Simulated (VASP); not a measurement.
# Ti11Zn5 (a cell with a defect) in VASP: single point with PBEsol

Aim: the single point of Ti11Zn5 (a cell with a defect) with PBEsol.

All numbers are computed with VASP 6.6.1; they aren't measurements. Logs are shortened: lines on timing, memory, paths and dates and some standing lists are left out, and cuts for length are marked.

## (1) The cell of the first run

The cell holds a defect, 16 atoms: a = 8.008 Å, b = 8.008 Å, c = 4.004 Å, α = 90.00°, β = 90.00°, γ = 90.00°.

## (2) Single point, PBEsol

Contents of INCAR:

```
SYSTEM = Ti11Zn5
PREC = Accurate ; ENCUT = 400
EDIFF = 1E-6 ; ISMEAR = 0
SIGMA = 0.02 ; LREAL = .False.
LASPH = .True. ; NELM = 120
ALGO = Normal ; ISIF = 2
LWAVE = .False. ; LCHARG = .True.
GGA = PS ; LELF = .True.
LVHAR = .True. ; NBANDS = 110
GGA_COMPAT = .False.
```

Contents of KPOINTS:

```
regular mesh
0
Gamma
  1 1 2
  0 0 0
```

Contents of POSCAR:

```
Ti11Zn5
1.0
    8.0075040000      0.0000000000      0.0000000000
    0.0000000000      8.0075040000      0.0000000000
    0.0000000000      0.0000000000      4.0037520000
Ti Zn
11 5
Direct
    0.0000000000      0.2500000000      0.5000000000
    0.2500000000      0.0000000000      0.5000000000
    0.0000000000      0.7500000000      0.5000000000
    0.2500000000      0.5000000000      0.5000000000
    0.2500000000      0.7500000000      0.0000000000
    0.5000000000      0.2500000000      0.5000000000
    0.7500000000      0.0000000000      0.5000000000
    0.7500000000      0.2500000000      0.0000000000
    0.5000000000      0.7500000000      0.5000000000
    0.7500000000      0.5000000000      0.5000000000
    0.7500000000      0.7500000000      0.0000000000
    0.2500000000      0.2500000000      0.0000000000
    0.0000000000      0.0000000000      0.0000000000
    0.0000000000      0.5000000000      0.0000000000
    0.5000000000      0.0000000000      0.0000000000
    0.5000000000      0.5000000000      0.0000000000
```

Potentials or basis: VASP PAW PBE potentials, release 64 (Ti_sv, Zn).

The run is started by

```bash
$ cat potpaw_PBE.64/Ti_sv/POTCAR potpaw_PBE.64/Zn/POTCAR > POTCAR
$ mpirun -np 1 vasp_std > vasp.out
```

OUTCAR:

```text
SYSTEM = Ti11Zn5
   PREC = Accurate
   ENCUT = 400
   EDIFF = 1E-6
   ISMEAR = 0
   LREAL = .False.
   LASPH = .True.
   NELM = 120
   ISIF = 2
   GGA = PS

 ion  position               nearest neighbor table
   1  0.000  0.250  0.500-   2 2.83   4 2.83   7 2.83   8 2.83  10 2.83  12 2.83  13 2.83  14 2.83
                             8 2.83  12 2.83  13 2.83  14 2.83
   2  0.250  0.000  0.500-   1 2.83   3 2.83   5 2.83   6 2.83   9 2.83  12 2.83  13 2.83  15 2.83
                             5 2.83  12 2.83  13 2.83  15 2.83
   3  0.000  0.750  0.500-   2 2.83   4 2.83   5 2.83   7 2.83  10 2.83  11 2.83  13 2.83  14 2.83
                             5 2.83  11 2.83  13 2.83  14 2.83
   4  0.250  0.500  0.500-   1 2.83   3 2.83   5 2.83   6 2.83   9 2.83  12 2.83  14 2.83  16 2.83
                             5 2.83  12 2.83  14 2.83  16 2.83
   5  0.250  0.750  0.000-   2 2.83   3 2.83   4 2.83   9 2.83  13 2.83  14 2.83  15 2.83  16 2.83
                             2 2.83   3 2.83   4 2.83   9 2.83
   6  0.500  0.250  0.500-   2 2.83   4 2.83   7 2.83   8 2.83  10 2.83  12 2.83  15 2.83  16 2.83
                             8 2.83  12 2.83  15 2.83  16 2.83
   7  0.750  0.000  0.500-   1 2.83   3 2.83   6 2.83   8 2.83   9 2.83  11 2.83  13 2.83  15 2.83
                             8 2.83  11 2.83  13 2.83  15 2.83
   8  0.750  0.250  0.000-   1 2.83   6 2.83   7 2.83  10 2.83  13 2.83  14 2.83  15 2.83  16 2.83
                             1 2.83   6 2.83   7 2.83  10 2.83
   9  0.500  0.750  0.500-   2 2.83   4 2.83   5 2.83   7 2.83  10 2.83  11 2.83  15 2.83  16 2.83
                             5 2.83  11 2.83  15 2.83  16 2.83
  10  0.750  0.500  0.500-   1 2.83   3 2.83   6 2.83   8 2.83   9 2.83  11 2.83  14 2.83  16 2.83
                             8 2.83  11 2.83  14 2.83  16 2.83
  11  0.750  0.750  0.000-   3 2.83   7 2.83   9 2.83  10 2.83  13 2.83  14 2.83  15 2.83  16 2.83
                             3 2.83   7 2.83   9 2.83  10 2.83
  12  0.250  0.250  0.000-   1 2.83   2 2.83   4 2.83   6 2.83  13 2.83  14 2.83  15 2.83  16 2.83
                             1 2.83   2 2.83   4 2.83   6 2.83
  13  0.000  0.000  0.000-   1 2.83   2 2.83   3 2.83   5 2.83   7 2.83   8 2.83  11 2.83  12 2.83
                             1 2.83   2 2.83   3 2.83   7 2.83
  14  0.000  0.500  0.000-   1 2.83   3 2.83   4 2.83   5 2.83   8 2.83  10 2.83  11 2.83  12 2.83
                             1 2.83   3 2.83   4 2.83  10 2.83
  15  0.500  0.000  0.000-   2 2.83   5 2.83   6 2.83   7 2.83   8 2.83   9 2.83  11 2.83  12 2.83
                             2 2.83   6 2.83   7 2.83   9 2.83
  16  0.500  0.500  0.000-   4 2.83   5 2.83   6 2.83   8 2.83   9 2.83  10 2.83  11 2.83  12 2.83
                             4 2.83   6 2.83   9 2.83  10 2.83

  LATTYP: Found a simple tetragonal cell.
 ALAT       =     8.0075040000
 C/A-ratio  =     0.5000000000

  Lattice vectors:

 A1 = (   8.0075040000,   0.0000000000,   0.0000000000)
 A2 = (   0.0000000000,   8.0075040000,   0.0000000000)
 A3 = (   0.0000000000,   0.0000000000,   4.0037520000)

Analysis of symmetry for initial positions (statically):
=====================================================================
 Subroutine PRICEL returns:
 Original cell was already a primitive cell.

 Routine SETGRP: Setting up the symmetry group for a
 simple tetragonal supercell.

 Subroutine GETGRP returns: Found 16 space group operations
 (whereof  4 operations were pure point group operations)
 out of a pool of 16 trial point group operations.

The static configuration has the point symmetry C_2v.
 The point group associated with its full space group is D_4h.

Analysis of symmetry for dynamics (positions and initial velocities):
=====================================================================
 Subroutine PRICEL returns:
 Original cell was already a primitive cell.

 Routine SETGRP: Setting up the symmetry group for a
 simple tetragonal supercell.

 Subroutine GETGRP returns: Found 16 space group operations
 (whereof  4 operations were pure point group operations)
 out of a pool of 16 trial point group operations.

The dynamic configuration has the point symmetry C_2v.
 The point group associated with its full space group is D_4h.

 Subroutine INISYM returns: Found 16 space group operations
 (whereof  4 operations are pure point group operations),
 and found     1 'primitive' translations

----------------------------------------------------------------------------------------

                                     Primitive cell

  volume of cell :     256.7211

  direct lattice vectors                    reciprocal lattice vectors
     8.007504000  0.000000000  0.000000000     0.124882860  0.000000000  0.000000000
     0.000000000  8.007504000  0.000000000     0.000000000  0.124882860  0.000000000
     0.000000000  0.000000000  4.003752000     0.000000000  0.000000000  0.249765720

  length of vectors
     8.007504000  8.007504000  4.003752000     0.124882860  0.124882860  0.249765720

  position of ions in fractional coordinates (direct lattice)
     0.000000000  0.250000000  0.500000000
     0.250000000  0.000000000  0.500000000
     0.000000000  0.750000000  0.500000000
     0.250000000  0.500000000  0.500000000
     0.250000000  0.750000000  0.000000000
     0.500000000  0.250000000  0.500000000
[... 8 lines left out ...]
     0.500000000  0.000000000  0.000000000
     0.500000000  0.500000000  0.000000000

  ion indices of the primitive-cell ions
   primitive index   ion index
                 1           1
                 2           2
                 3           3
                 4           4
                 5           5
                 6           6
[... 8 lines left out ...]
                15          15
                16          16

----------------------------------------------------------------------------------------

 KPOINTS: regular mesh

Automatic generation of k-mesh.
 Grid dimensions read from file:
 generate k-points for:    1    1    2

 Generating k-lattice:

  Cartesian coordinates                     Fractional coordinates (reciprocal lattice)
     0.124882860  0.000000000  0.000000000     1.000000000  0.000000000  0.000000000
     0.000000000  0.124882860  0.000000000     0.000000000  1.000000000  0.000000000
     0.000000000  0.000000000  0.124882860     0.000000000  0.000000000  0.500000000

  Length of vectors
     0.124882860  0.124882860  0.124882860

  Shift w.r.t. Gamma in fractional coordinates (k-lattice)
     0.000000000  0.000000000  0.000000000

 Subroutine IBZKPT returns following result:
 ===========================================

 Found      2 irreducible k-points:

 Following reciprocal coordinates:
            Coordinates               Weight
  0.000000  0.000000  0.000000      1.000000
  0.000000  0.000000  0.500000      1.000000
   k-points           NKPTS =      2   k-points in BZ     NKDIM =      2   number of bands    NBANDS=    110
   number of dos      NEDOS =    301   number of ions     NIONS =     16
   total plane-waves  NPLWV =  81648
   dimension x,y,z NGX =    54 NGY =   54 NGZ =   28
   dimension x,y,z NGXF=   108 NGYF=  108 NGZF=   56
   ions per type =              11   5
   NGX,Y,Z   is equivalent  to a cutoff of  11.21, 11.21, 11.63 a.u.
   NGXF,Y,Z  is equivalent  to a cutoff of  22.42, 22.42, 23.25 a.u.
 SYSTEM =  Ti11Zn5
   PREC   = accura    normal or accurate (medium, high low for compatibility)
   ISTART =      0    job   : 0-new  1-cont  2-samecut
   ICHARG =      2    charge: 1-file 2-atom 10-const
   ISPIN  =      1    spin polarized calculation?
   LNONCOLLINEAR =      F non collinear calculations
   LSORBIT =      F    spin-orbit coupling
   LASPH  =      T    aspherical Exc in radial PAW
   ENCUT  =  400.0 eV  29.40 Ry    5.42 a.u.  13.06 13.06  6.53*2*pi/ulx,y,z
   NELM   =    120;   NELMIN=  2; NELMDL= -5     # of ELM steps
   EDIFF  = 0.1E-05   stopping-criterion for ELM
   LREAL  =      F    real-space projection
[... 7 lines left out ...]
   TEBEG  =    0.0;   TEEND  =   0.0 temperature during run
   PSTRESS=    0.0 pullay stress
   NELECT =     192.0000    total number of electrons
   NUPDOWN=      -1.0000    fix difference up-down
   EMIN   =  10.00;   EMAX   =-10.00  energy-range for DOS
   EFERMI =   0.00;   METHOD = LEGACY
   ISMEAR =     0;   SIGMA  =   0.02  broadening in eV -4-tet -1-fermi 0-gaus
   EFERMI_NEDOS =   21; number of points for ismear=-14 and -15
   IALGO  =     38    algorithm
   IMIX   =      4    mixing-type and parameters
     AMIX     =   0.40;   BMIX     =  1.00
     AMIX_MAG =   1.60;   BMIX_MAG =  1.00
  volume/ion in A,a.u.               =      16.05       108.28
  Fermi-wavevector in a.u.,A,eV,Ry     =   1.486009  2.808150 30.044690  2.208222
  Thomas-Fermi vector in A             =   2.599349
   LORBIT       =      0    0 simple, 1 ext, 2 COOP (PROOUT), +10 PAW based schemes
   GGA     = PS    functional components
   LHFCALC =     F    Hartree Fock is set to
   AEXX    =    0.0000 exact exchange contribution
   IVDW    =     0    specifies the selected vdW correction
   LEPSILON=     F    determine dielectric tensor
   LRPA    =     F    only Hartree local field effects (RPA)
 non-spin polarized calculation
 Gauss-broadening in eV      SIGMA  =   0.02
  energy-cutoff  :      400.00
  volume of cell :      256.72
 maximum number of plane-waves:      4701
 NGX is ok and might be reduce to    54
   NGX = 27   NGY = 27   NGZ = 13

 number of electron     191.9999939 magnetization

 Free energy of the ion-electron system (eV)
  ---------------------------------------------------
  ext. energy  EPLUGINS =         0.00000000
  ---------------------------------------------------
  free energy    TOTEN  =      -100.77739339 eV

  energy without entropy =     -100.75986497  energy(sigma->0) =     -100.76862918

 E-fermi :   6.8926     XC(G=0): -11.8450

 val. band max:        6.8821336067   @ k =   0.0000   0.0000   0.5000
 cond. band min:       6.9037190918   @ k =   0.0000   0.0000   0.0000
 fundamental gap:      0.0215854852
 Fermi energy:         6.8926487278

 k-point     1 :       0.0000    0.0000    0.0000
  band No.  band energies     occupation
      1     -49.6415      2.00000
      2     -49.5856      2.00000
      3     -49.5856      2.00000
      4     -49.5751      2.00000
      5     -49.5416      2.00000
      6     -49.5192      2.00000
[... 100 lines left out ...]
    107       8.3997      0.00000
    108       8.4016      0.00000

 k-point     2 :       0.0000    0.0000    0.5000
  band No.  band energies     occupation
      1     -49.6250      2.00000
      2     -49.5843      2.00000
      3     -49.5843      2.00000
      4     -49.5672      2.00000
      5     -49.5372      2.00000
      6     -49.5180      2.00000
[... 100 lines left out ...]
    107       7.9314      0.00000
    108       8.3441      0.00000
 [bands above 108 left out]

------------------------ aborting loop because EDIFF is reached ----------------------------------------

  FORCE on cell =-STRESS in cart. coord.  units (eV):
  Direction    XX          YY          ZZ          XY          YZ          ZX
  --------------------------------------------------------------------------------------
  -------------------------------------------------------------------------------------
  Total       -7.1473144     -7.1473144    -10.4787777     -0.0000000      0.0000000      0.0000000
  in kB      -44.6058657    -44.6058657    -65.3972841     -0.0000000      0.0000000      0.0000000
  external PRESSURE =     -51.5363385 kB  Pullay stress =       0.0000000 kB

 VOLUME and BASIS-vectors are now :
 -----------------------------------------------------------------------------
  energy-cutoff  :      400.00
  volume of cell :      256.72
      direct lattice vectors                 reciprocal lattice vectors
     8.007504000  0.000000000  0.000000000     0.124882860  0.000000000  0.000000000
     0.000000000  8.007504000  0.000000000     0.000000000  0.124882860  0.000000000
     0.000000000  0.000000000  4.003752000     0.000000000  0.000000000  0.249765720

 POSITION                                       TOTAL-FORCE (eV/Angst)
 -----------------------------------------------------------------------------------
      0.00000      2.00188      2.00188        -0.289330      0.000000     -0.000000
      2.00188      0.00000      2.00188         0.000000     -0.289330     -0.000000
      0.00000      6.00563      2.00188        -0.167754      0.000000      0.000000
      2.00188      4.00375      2.00188         0.000000      0.289330      0.000000
      2.00188      6.00563      0.00000         0.000000      0.000000     -0.000000
      4.00375      2.00188      2.00188         0.289330      0.000000     -0.000000
[... 8 lines left out ...]
      4.00375      0.00000      0.00000        -0.023122      0.023122     -0.000000
      4.00375      4.00375      0.00000        -0.023122     -0.023122      0.000000
 -----------------------------------------------------------------------------------
    total drift:                                0.000000      0.000000     -0.000000

  FREE ENERGIE OF THE ION-ELECTRON SYSTEM (eV)
  ---------------------------------------------------
  free  energy   TOTEN  =      -100.7773933879 eV

  energy  without entropy=     -100.7598649703  energy(sigma->0) =     -100.76862918
```

Run time: 3.7 min. Hardware: 1 thread of Intel Xeon 8259CL, shared host; peak memory 0.27 GiB.

What came out:

| Item | Value |
| --- | --- |
| Free energy | -100.7774 eV |
| Pressure | -5.2 GPa |
| Largest force | 0.289 eV/Å |

Forces on the atoms (eV/Å):
```
Ti  -0.289  0.000  0.000
Ti   0.000 -0.289  0.000
Ti  -0.168  0.000  0.000
Ti   0.000  0.289  0.000
Ti   0.000  0.000  0.000
Ti   0.289  0.000  0.000
Ti   0.000 -0.168  0.000
Ti   0.000  0.000  0.000
Ti   0.168  0.000  0.000
Ti   0.000  0.168  0.000
Ti   0.000  0.000  0.000
Zn   0.000  0.000  0.000
Zn   0.023  0.023  0.000
Zn   0.023 -0.023  0.000
Zn  -0.023  0.023  0.000
Zn  -0.023 -0.023  0.000
```

Levels at points of the mesh, in eV from the Fermi level:
| k point | band 92 | band 93 | band 94 | band 95 | band 96 | band 97 | band 98 | band 99 | band 100 | band 101 |
| --- | --- | --- | --- | --- | --- | --- | --- | --- | --- | --- |
| (0.00, 0.00, 0.00) | -0.27 | -0.27 | -0.22 | -0.09 | -0.09 | 0.01 | 0.01 | 0.18 | 0.46 | 0.46 |
| (0.00, 0.00, 0.50) | -0.49 | -0.30 | -0.30 | -0.01 | -0.01 | 0.03 | 0.03 | 0.46 | 0.58 | 0.65 |

Caveat: the k points lie up to 0.78 Å⁻¹ apart; the PAW data sets were made with another functional, which shifts forces and pressure a little.
